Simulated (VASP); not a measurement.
# CsCaH3 (P1) in VASP: notebook, part 2 of 2

VASP 6.6.1. Earlier steps stand in the parts before.

## 4. Single point, LDA

Input file INCAR:

```
PREC = Accurate
ENCUT = 520
EDIFF = 1E-7
ISMEAR = -1
SIGMA = 0.3
LREAL = Auto
LASPH = T
NELM = 100
ALGO = Normal
ISIF = 2
LWAVE = F
LCHARG = F
GGA = CA
NBANDS = 60
```

Input file KPOINTS:

```
Automatic mesh
0
Gamma
  2 2 2
```

Input file POSCAR:

```
CsCaH3
1.0
   -4.6211860000      4.6211860000      4.6211860000
    4.6211860000     -4.6211860000      4.6211860000
    4.6211860000      4.6211860000     -4.6211860000
Cs Ca H
4 4 12
Direct
    0.0153532015     -0.0210876602     -0.0109928490
    0.5162635739      0.4906316257     -0.0142712282
    0.5160688187      0.0115446554      0.5552254335
    0.0198325711      0.4734066103      0.5269534704
    0.4423756153      0.4829387954      0.4207036895
   -0.0185774821      0.0373280798      0.4527084606
    0.0328595300      0.5081271345     -0.0040249408
    0.4795954978      0.0060049520     -0.0906369058
    0.3409081565      0.5333262933      0.2185369730
    0.4896470300      0.2119910343      0.1495070746
    0.3473891767      0.2711749754      0.5348194165
    0.7599131478      0.1061848625      0.2155074477
   -0.0752728845      0.7276703426      0.2815835589
    0.8021533866      0.8368522713      0.5172373499
    0.7759263531      0.5217924576      0.7769650475
   -0.0683915341      0.2084205224      0.6872910980
    0.8950732561      0.2687405354      0.0763873170
    0.2388456124      0.0789083149      0.7595019980
    0.5509624586      0.7496668604      0.7367697383
    0.2482696001      0.7521337596     -0.0504307769
```

Potentials or basis: VASP PAW LDA potentials, release 64 (Cs_sv, Ca_sv, H).

Started as:

```
> cat potpaw_LDA.64/Cs_sv/POTCAR potpaw_LDA.64/Ca_sv/POTCAR potpaw_LDA.64/H/POTCAR > POTCAR
> mpirun -np 1 vasp_std > vasp.out
```

OUTCAR:

```text
PREC = Accurate
   ENCUT = 520
   EDIFF = 1E-7
   ISMEAR = -1
   LREAL = Auto
   LASPH = T
   NELM = 100
   ISIF = 2
   GGA = CA

 ion  position               nearest neighbor table
   1  0.015  0.979  0.989-
   2  0.516  0.491  0.986-
   3  0.516  0.012  0.555-   8 2.96
   4  0.020  0.473  0.527-
   5  0.442  0.483  0.421-   9 1.79
   6  0.981  0.037  0.453-
   7  0.033  0.508  0.996-
   8  0.480  0.006  0.909-  10 2.03   3 2.96
   9  0.341  0.533  0.219-   5 1.79
  10  0.490  0.212  0.150-   8 2.03
  11  0.347  0.271  0.535-
  12  0.760  0.106  0.216-
  13  0.925  0.728  0.282-
  14  0.802  0.837  0.517-
  15  0.776  0.522  0.777-
  16  0.932  0.208  0.687-
  17  0.895  0.269  0.076-
  18  0.239  0.079  0.760-
  19  0.551  0.750  0.737-
  20  0.248  0.752  0.950-

  LATTYP: Found a body centered cubic cell.
 ALAT       =     9.2423720000

  Lattice vectors:

 A1 = (  -4.6211860000,   4.6211860000,   4.6211860000)
[... 195 lines left out ...]

 E-fermi :   1.3502     XC(G=0):  -8.3429

 val. band max:        0.2314679928   @ k =   0.0000   0.0000   0.0000
 cond. band min:       2.2276153425   @ k =   0.0000   0.0000   0.0000
 fundamental gap:      1.9961473497
 Fermi energy:         1.3502416928

 k-point     1 :       0.0000    0.0000    0.0000
  band No.  band energies     occupation
      1     -39.4743      2.00000
      2     -39.3718      2.00000
      3     -39.2317      2.00000
      4     -38.8005      2.00000
      5     -21.3633      2.00000
      6     -20.9321      2.00000
[... 461 lines left out ...]
     55       4.2846      0.00011
     56       4.3979      0.00008
 [bands above 56 left out]

------------------------ aborting loop because EDIFF is reached ----------------------------------------

  FORCE on cell =-STRESS in cart. coord.  units (eV):
  Direction    XX          YY          ZZ          XY          YZ          ZX
  --------------------------------------------------------------------------------------
  -------------------------------------------------------------------------------------
  Total       -0.9345944     -4.1052250     -1.2124152      1.0206803     -3.4767792      0.0600764
  in kB       -3.7932672    -16.6620030     -4.9208669      4.1426664    -14.1113107      0.2438339
  external PRESSURE =      -8.4587124 kB  Pullay stress =       0.0000000 kB

 VOLUME and BASIS-vectors are now :
 -----------------------------------------------------------------------------
  energy-cutoff  :      520.00
  volume of cell :      394.75
      direct lattice vectors                 reciprocal lattice vectors
    -4.621186000  4.621186000  4.621186000     0.000000000  0.108197333  0.108197333
     4.621186000 -4.621186000  4.621186000     0.108197333  0.000000000  0.108197333
     4.621186000  4.621186000 -4.621186000     0.108197333  0.108197333  0.000000000

 POSITION                                       TOTAL-FORCE (eV/Angst)
 -----------------------------------------------------------------------------------
      9.02317      0.11760      0.02430        -0.313024     -0.351686      0.047293
      4.43679      4.67369      0.09781         0.095260     -0.311920      0.644144
      0.23430      4.89730     -0.12760        -0.701620     -0.671197      0.930009
      4.53120      0.33910     -0.15580         0.406528     -0.967900      0.551135
      2.13160      1.75670      2.33190         0.048904      3.237232     -0.048431
     -2.27079      6.45489      2.61579        -0.204264      0.662723     -0.324808
[... 12 lines left out ...]
      4.32300      2.48650      2.60570         0.177803     -0.540797     -0.221716
      6.71659      2.05969      0.23491         0.041754      0.245905      0.015680
 -----------------------------------------------------------------------------------
    total drift:                                0.001291      0.000477      0.000820

  FREE ENERGIE OF THE ION-ELECTRON SYSTEM (eV)
  ---------------------------------------------------
  free  energy   TOTEN  =       -58.5870394794 eV

  energy  without entropy=      -58.3564169761  energy(sigma->0) =      -58.47172823
```

It took 3.5 min on 1 thread of Intel Xeon 6975P-C (Granite Rapids), shared host; peak memory 0.43 GiB.

What came out:

* Free energy: -58.5870 eV
* Pressure: -0.8 GPa
* Largest force: 3.238 eV/Å
* Band gap on the k mesh: 2.00 eV

Forces in eV/Å, atoms in the order of the input:
```
Cs  -0.313 -0.352  0.047
Cs   0.095 -0.312  0.644
Cs  -0.702 -0.671  0.930
Cs   0.407 -0.968  0.551
Ca   0.049  3.237 -0.048
Ca  -0.204  0.663 -0.325
Ca  -0.039  0.046 -0.169
Ca   0.428  1.615 -0.846
H    0.224 -2.448  0.423
H    1.173  0.031 -0.091
H    0.041 -0.803 -0.476
H   -0.537  0.480 -0.651
H   -0.643  0.227  0.676
H   -0.047 -0.144 -0.896
H   -0.260  0.085  0.014
H    0.553  0.194  0.317
H    0.115 -0.673  0.116
H   -0.558  0.088 -0.009
H    0.178 -0.541 -0.222
H    0.042  0.246  0.016
```

Caveat: the k points lie up to 0.48 Å⁻¹ apart; spin-orbit coupling is left out, which moves the levels of the heavy elements; forces of over 1 eV/Å act on the atoms, so gaps and moduli don't describe the material at rest.

## 5. Summary

| cell | gap on the mesh (eV) | pressure (GPa) | largest force (eV/Å) |
| --- | --- | --- | --- |
| as given, atomic positions A | 1.98 | 0.3 | 2.95 |
| as given, atomic positions B | 2.07 | -0.7 | 1.67 |
| as given, atomic positions C | 2.00 | -0.8 | 3.24 |

Alike in all rows: task single point; level LDA; potentials or basis VASP PAW LDA potentials, release 64 (Cs_sv, Ca_sv, H); no spin polarisation; k mesh 2 × 2 × 2; cutoff (eV) 520; smearing fermi-dirac 0.3 eV.

Caveats: all runs use coarse meshes; spin-orbit coupling is left out, which moves the levels of the heavy elements; forces of over 1 eV/Å act on the atoms, so gaps and moduli don't describe the material at rest.

Total energies depend on the potentials used, so only differences within one code and one set of settings carry meaning.
